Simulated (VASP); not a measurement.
# KF (Pm-3m) in VASP: a series of runs

The runs below take KF through single point, relaxation of cell and atoms, with PBEsol.

All numbers are computed with VASP 6.6.1; they aren't measurements. Logs are shortened: lines on timing, memory, paths and dates and some standing lists are left out, and cuts for length are marked.

## (1) The undisturbed crystal

It takes space group Pm-3m (No. 221, cubic). Conventional cell: a = 3.176 Å, b = 3.176 Å, c = 3.176 Å, α = 90.00°, β = 90.00°, γ = 90.00°. K (site symmetry m-3m) is surrounded by 8 F at 2.75 Å. F (site symmetry m-3m) has 8 K at 2.75 Å as nearest neighbours.

The cell comes from a database or a generator and needn't be the stable form of this composition.

## (2) Single point, PBEsol (cell and atoms relaxed tightly for phonons)

INCAR reads:

```
PREC = Accurate
ENCUT = 520
EDIFF = 1E-7
ISMEAR = 0
SIGMA = 0.01
LREAL = F
LASPH = T
NELM = 100
ALGO = Normal
ISIF = 2
LWAVE = F
LCHARG = T
GGA = PS
LELF = T
LVHAR = T
NBANDS = 15
```

KPOINTS reads:

```
regular mesh
0
Gamma
  8 8 8
```

POSCAR reads:

```
KF
1.0
    3.1761675711      0.0000000000      0.0000000000
    0.0000000000      3.1761675711      0.0000000000
    0.0000000000      0.0000000000      3.1761675711
K F
1 1
Direct
    0.0000000000      0.0000000000      0.0000000000
    0.5000000000      0.5000000000      0.5000000000
```

Potentials or basis: VASP PAW PBE potentials, release 64 (K_sv, F).

Command:

```bash
$ cat potpaw_PBE.64/K_sv/POTCAR potpaw_PBE.64/F/POTCAR > POTCAR
$ mpirun -np 1 vasp_std > vasp.out
```

OUTCAR:

```text
PREC = Accurate
   ENCUT = 520
   EDIFF = 1E-7
   ISMEAR = 0
   LREAL = F
   LASPH = T
   NELM = 100
   ISIF = 2
   GGA = PS

 ion  position               nearest neighbor table
   1  0.000  0.000  0.000-   2 2.75   2 2.75   2 2.75   2 2.75   2 2.75   2 2.75   2 2.75   2 2.75

   2  0.500  0.500  0.500-   1 2.75   1 2.75   1 2.75   1 2.75   1 2.75   1 2.75   1 2.75   1 2.75

  LATTYP: Found a simple cubic cell.
 ALAT       =     3.1761675711

  Lattice vectors:

 A1 = (   3.1761675711,   0.0000000000,   0.0000000000)
 A2 = (   0.0000000000,   3.1761675711,   0.0000000000)
 A3 = (   0.0000000000,   0.0000000000,   3.1761675711)

Analysis of symmetry for initial positions (statically):
=====================================================================
 Subroutine PRICEL returns:
 Original cell was already a primitive cell.

 Routine SETGRP: Setting up the symmetry group for a
 simple cubic supercell.

 Subroutine GETGRP returns: Found 48 space group operations
 (whereof 48 operations were pure point group operations)
 out of a pool of 48 trial point group operations.

The static configuration has the point symmetry O_h .

Analysis of symmetry for dynamics (positions and initial velocities):
=====================================================================
 Subroutine PRICEL returns:
 Original cell was already a primitive cell.

 Routine SETGRP: Setting up the symmetry group for a
 simple cubic supercell.

 Subroutine GETGRP returns: Found 48 space group operations
 (whereof 48 operations were pure point group operations)
 out of a pool of 48 trial point group operations.

The dynamic configuration has the point symmetry O_h .

 Subroutine INISYM returns: Found 48 space group operations
 (whereof 48 operations are pure point group operations),
 and found     1 'primitive' translations

----------------------------------------------------------------------------------------

                                     Primitive cell

  volume of cell :      32.0413

  direct lattice vectors                    reciprocal lattice vectors
     3.176167571  0.000000000  0.000000000     0.314844849  0.000000000  0.000000000
     0.000000000  3.176167571  0.000000000     0.000000000  0.314844849  0.000000000
     0.000000000  0.000000000  3.176167571     0.000000000  0.000000000  0.314844849

  length of vectors
     3.176167571  3.176167571  3.176167571     0.314844849  0.314844849  0.314844849

  position of ions in fractional coordinates (direct lattice)
     0.000000000  0.000000000  0.000000000
     0.500000000  0.500000000  0.500000000

  ion indices of the primitive-cell ions
   primitive index   ion index
                 1           1
                 2           2

----------------------------------------------------------------------------------------

 KPOINTS: regular mesh

Automatic generation of k-mesh.
 Grid dimensions read from file:
 generate k-points for:    8    8    8

 Generating k-lattice:

  Cartesian coordinates                     Fractional coordinates (reciprocal lattice)
     0.039355606  0.000000000  0.000000000     0.125000000  0.000000000  0.000000000
     0.000000000  0.039355606  0.000000000     0.000000000  0.125000000  0.000000000
     0.000000000  0.000000000  0.039355606     0.000000000  0.000000000  0.125000000

  Length of vectors
     0.039355606  0.039355606  0.039355606

  Shift w.r.t. Gamma in fractional coordinates (k-lattice)
     0.000000000  0.000000000  0.000000000

 Subroutine IBZKPT returns following result:
 ===========================================

 Found     35 irreducible k-points:

 Following reciprocal coordinates:
            Coordinates               Weight
  0.000000  0.000000  0.000000      1.000000
  0.125000  0.000000  0.000000      6.000000
  0.250000  0.000000  0.000000      6.000000
  0.375000  0.000000  0.000000      6.000000
  0.500000  0.000000  0.000000      3.000000
  0.125000  0.125000  0.000000     12.000000
[... 16 lines left out ...]
  0.375000  0.375000  0.125000     24.000000
  0.500000  0.375000  0.125000     24.000000
 [... further k-points ...]
   k-points           NKPTS =     35   k-points in BZ     NKDIM =     35   number of bands    NBANDS=     15
   number of dos      NEDOS =    301   number of ions     NIONS =      2
   total plane-waves  NPLWV =  13824
   dimension x,y,z NGX =    24 NGY =   24 NGZ =   24
   dimension x,y,z NGXF=    48 NGYF=   48 NGZF=   48
   ions per type =               1   1
   NGX,Y,Z   is equivalent  to a cutoff of  12.56, 12.56, 12.56 a.u.
   NGXF,Y,Z  is equivalent  to a cutoff of  25.12, 25.12, 25.12 a.u.
 SYSTEM =  unknown system
   PREC   = accura    normal or accurate (medium, high low for compatibility)
   ISTART =      0    job   : 0-new  1-cont  2-samecut
   ICHARG =      2    charge: 1-file 2-atom 10-const
   ISPIN  =      1    spin polarized calculation?
   LNONCOLLINEAR =      F non collinear calculations
   LSORBIT =      F    spin-orbit coupling
   LASPH  =      T    aspherical Exc in radial PAW
   ENCUT  =  520.0 eV  38.22 Ry    6.18 a.u.   5.91  5.91  5.91*2*pi/ulx,y,z
   NELM   =    100;   NELMIN=  2; NELMDL= -5     # of ELM steps
   EDIFF  = 0.1E-06   stopping-criterion for ELM
   LREAL  =      F    real-space projection
   EDIFFG = 0.1E-05   stopping-criterion for IOM
   NSW    =      0    number of steps for IOM
   IBRION =     -1    ionic relax: 0-MD 1-quasi-New 2-CG
   NFREE  =      0    steps in history (QN), initial steepest desc. (CG)
   ISIF   =      2    stress and relaxation
   ISYM   =      2    0-nonsym 1-usesym 2-fastsym
   POTIM  = 0.5000    time-step for ionic-motion
   TEBEG  =    0.0;   TEEND  =   0.0 temperature during run
   PSTRESS=    0.0 pullay stress
   NELECT =      16.0000    total number of electrons
   NUPDOWN=      -1.0000    fix difference up-down
   EMIN   =  10.00;   EMAX   =-10.00  energy-range for DOS
   EFERMI =   0.00;   METHOD = LEGACY
   ISMEAR =     0;   SIGMA  =   0.01  broadening in eV -4-tet -1-fermi 0-gaus
   EFERMI_NEDOS =   21; number of points for ismear=-14 and -15
   IALGO  =     38    algorithm
   IMIX   =      4    mixing-type and parameters
     AMIX     =   0.40;   BMIX     =  1.00
     AMIX_MAG =   1.60;   BMIX_MAG =  1.00
  volume/ion in A,a.u.               =      16.02       108.11
  Fermi-wavevector in a.u.,A,eV,Ry     =   1.298807  2.454390 22.951677  1.686901
  Thomas-Fermi vector in A             =   2.430112
   LORBIT       =      0    0 simple, 1 ext, 2 COOP (PROOUT), +10 PAW based schemes
   GGA     = PS    functional components
   LHFCALC =     F    Hartree Fock is set to
   AEXX    =    0.0000 exact exchange contribution
   IVDW    =     0    specifies the selected vdW correction
   LEPSILON=     F    determine dielectric tensor
   LRPA    =     F    only Hartree local field effects (RPA)
 non-spin polarized calculation
 Gauss-broadening in eV      SIGMA  =   0.01
  energy-cutoff  :      520.00
  volume of cell :       32.04
 maximum number of plane-waves:       912
 NGX is ok and might be reduce to    24
   NGX = 11   NGY = 11   NGZ = 11

 number of electron      15.9999985 magnetization

 Free energy of the ion-electron system (eV)
  ---------------------------------------------------
  ext. energy  EPLUGINS =         0.00000000
  ---------------------------------------------------
  free energy    TOTEN  =        -8.35631520 eV

  energy without entropy =       -8.35631520  energy(sigma->0) =       -8.35631520

 E-fermi :  -1.7602     XC(G=0):  -9.6544

 val. band max:       -1.9057368448   @ k =   0.5000   0.5000   0.0000
 cond. band min:       4.7320080583   @ k =   0.0000   0.0000   0.0000
 fundamental gap:      6.6377449031
 Fermi energy:        -1.7601788107

 k-point     1 :       0.0000    0.0000    0.0000
  band No.  band energies     occupation
      1     -28.5734      2.00000
      2     -20.7486      2.00000
      3     -11.5578      2.00000
      4     -11.5578      2.00000
      5     -11.5578      2.00000
      6      -1.9417      2.00000
      7      -1.9417      2.00000
      8      -1.9417      2.00000
      9       4.7320      0.00000
     10       6.3773      0.00000
     11       6.3773      0.00000
     12      12.4291      0.00000
     13      12.4291      0.00000
     14      12.4291      0.00000
     15      19.9793      0.00000

 k-point     2 :       0.1250    0.0000    0.0000
  band No.  band energies     occupation
      1     -28.5485      2.00000
      2     -20.7571      2.00000
      3     -11.6867      2.00000
      4     -11.5368      2.00000
      5     -11.5368      2.00000
      6      -2.1741      2.00000
      7      -1.9633      2.00000
      8      -1.9633      2.00000
      9       5.1770      0.00000
     10       6.5087      0.00000
     11       6.7817      0.00000
     12      12.1427      0.00000
     13      12.1427      0.00000
     14      12.4826      0.00000
     15      18.7305      0.00000

 k-point     3 :       0.2500    0.0000    0.0000
  band No.  band energies     occupation
      1     -28.4873      2.00000
      2     -20.7785      2.00000
      3     -11.9810      2.00000
      4     -11.4856      2.00000
      5     -11.4856      2.00000
      6      -2.6716      2.00000
      7      -2.0171      2.00000
      8      -2.0171      2.00000
      9       6.2417      0.00000
     10       6.8601      0.00000
     11       7.8335      0.00000
     12      11.5593      0.00000
     13      11.5593      0.00000
     14      12.6163      0.00000
     15      17.2238      0.00000
[... 343 lines left out ...]
 k-point    23 :       0.3750    0.3750    0.1250
  band No.  band energies     occupation
      1     -28.2825      2.00000
      2     -20.6810      2.00000
      3     -12.3562      2.00000
      4     -12.2996      2.00000
      5     -11.4962      2.00000
      6      -2.6848      2.00000
      7      -2.5439      2.00000
      8      -2.1077      2.00000
      9       7.4081      0.00000
     10       7.9098      0.00000
     11      10.1240      0.00000
     12      10.2178      0.00000
     13      11.2296      0.00000
     14      11.9045      0.00000
     15      16.0306      0.00000

 k-point    24 :       0.5000    0.3750    0.1250
  band No.  band energies     occupation
      1     -28.2612      2.00000
      2     -20.6628      2.00000
      3     -12.4691      2.00000
      4     -12.3398      2.00000
      5     -11.4772      2.00000
      6      -2.6900      2.00000
      7      -2.5695      2.00000
      8      -2.0976      2.00000
      9       7.2301      0.00000
     10       7.8703      0.00000
     11       9.9484      0.00000
     12      10.1642      0.00000
     13      11.6082      0.00000
     14      13.0912      0.00000
     15      15.1024      0.00000

 [... further k-points ...]
[... 5 lines left out ...]
  --------------------------------------------------------------------------------------
  -------------------------------------------------------------------------------------
  Total        0.0146392      0.0146392      0.0146392      0.0000000     -0.0000000      0.0000000
  in kB        0.7320117      0.7320117      0.7320117      0.0000000     -0.0000000      0.0000000
  external PRESSURE =       0.7320117 kB  Pullay stress =       0.0000000 kB

 VOLUME and BASIS-vectors are now :
 -----------------------------------------------------------------------------
  energy-cutoff  :      520.00
  volume of cell :       32.04
      direct lattice vectors                 reciprocal lattice vectors
     3.176167571  0.000000000  0.000000000     0.314844849  0.000000000  0.000000000
     0.000000000  3.176167571  0.000000000     0.000000000  0.314844849  0.000000000
     0.000000000  0.000000000  3.176167571     0.000000000  0.000000000  0.314844849

 POSITION                                       TOTAL-FORCE (eV/Angst)
 -----------------------------------------------------------------------------------
      0.00000      0.00000      0.00000         0.000000      0.000000      0.000000
      1.58808      1.58808      1.58808         0.000000      0.000000      0.000000
 -----------------------------------------------------------------------------------
    total drift:                                0.000000      0.000000     -0.000000

  FREE ENERGIE OF THE ION-ELECTRON SYSTEM (eV)
  ---------------------------------------------------
  free  energy   TOTEN  =        -8.3563151956 eV

  energy  without entropy=       -8.3563151956  energy(sigma->0) =       -8.35631520
```

Wall time 9.8 s (1 thread of Intel Xeon Platinum 8488C (Sapphire Rapids), shared host); peak memory 0.14 GiB.

What came out:

* Free energy: -8.3563 eV
* Pressure: 0.1 GPa
* Band gap on the k mesh: 6.64 eV, indirect (least direct gap 6.67 eV)

Caveat: the PAW data sets were made with another functional, which shifts forces and pressure a little. A k mesh can miss the band edges.

## (3) Relaxation of cell and atoms, PBEsol (cell and atoms relaxed tightly for phonons)

INCAR reads:

```
SYSTEM = KF
PREC = Accurate
ENCUT = 600
EDIFF = 1E-6
ISMEAR = 0
SIGMA = 0.01
LREAL = .FALSE.
LASPH = .TRUE.
NELM = 60
ALGO = Normal
ISIF = 3
LWAVE = .FALSE.
LCHARG = .FALSE.
GGA = PS
IBRION = 2
NSW = 80
EDIFFG = -0.001
```

KPOINTS reads:

```
regular mesh
0
G
  8 8 8
  0 0 0
```

POSCAR reads:

```
KF
1.0
    3.1764654646      0.0000000000      0.0000000000
    0.0000000000      3.1764654646      0.0000000000
    0.0000000000      0.0000000000      3.1764654646
K F
1 1
Direct
    0.0000000000      0.0000000000      0.0000000000
    0.5000000000      0.5000000000      0.5000000000
```

Potentials or basis: VASP PAW PBE potentials, release 64 (K_sv, F).

Command:

```bash
$ cat potpaw_PBE.64/K_sv/POTCAR potpaw_PBE.64/F/POTCAR > POTCAR
$ mpirun -np 1 vasp_std > vasp.out
```

It took 21 s on 1 thread of Intel Xeon Platinum 8488C (Sapphire Rapids), shared host; peak memory 0.17 GiB.

Results (log left out):

```yaml
Free_energy: -8.3581 eV
Relaxed_volume: 16.05 Å³/atom
Relaxed_cell: a = 3.178 Å, b = 3.178 Å, c = 3.178 Å, α = 90.00°, β = 90.00°, γ = 90.00°
Space_group_after_relaxing_to_0.05_Å: Pm-3m (No. 221)
Energy_gained_by_relaxing: 0.0 meV/atom
Ionic_steps: 3
Pressure_after_relaxing: 0.0 GPa
Band_gap_on_the_k_mesh: 6.63 eV, indirect (least direct gap 6.66 eV)
```

Final structure:
```xyz
2
Lattice="3.1782 0.0000 0.0000 0.0000 3.1782 0.0000 0.0000 0.0000 3.1782" Properties=species:S:1:pos:R:3 pbc="T T T"
K     0.0000    0.0000    0.0000
F     1.5891    1.5891    1.5891
```

Levels at points of the mesh, in eV from the valence-band top:
```tsv
k point	band 4	band 5	band 6	band 7	band 8	band 9	band 10	band 11	band 12
(0.00, 0.00, 0.00)	-9.66	-9.66	-0.04	-0.04	-0.04	6.63	8.28	8.28	14.33
(0.50, 0.00, 0.00)	-9.51	-9.51	-1.36	-0.19	-0.19	9.38	9.75	11.46	12.80
(0.50, 0.50, 0.00)	-10.62	-9.41	-0.64	-0.64	0.00	8.56	9.14	12.14	12.14
(0.50, 0.50, 0.50)	-10.35	-10.35	-1.20	-1.20	-1.20	10.72	10.72	10.72	15.89
```

Caveat: the PAW data sets were made with another functional, which shifts forces and pressure a little. A k mesh can miss the band edges.
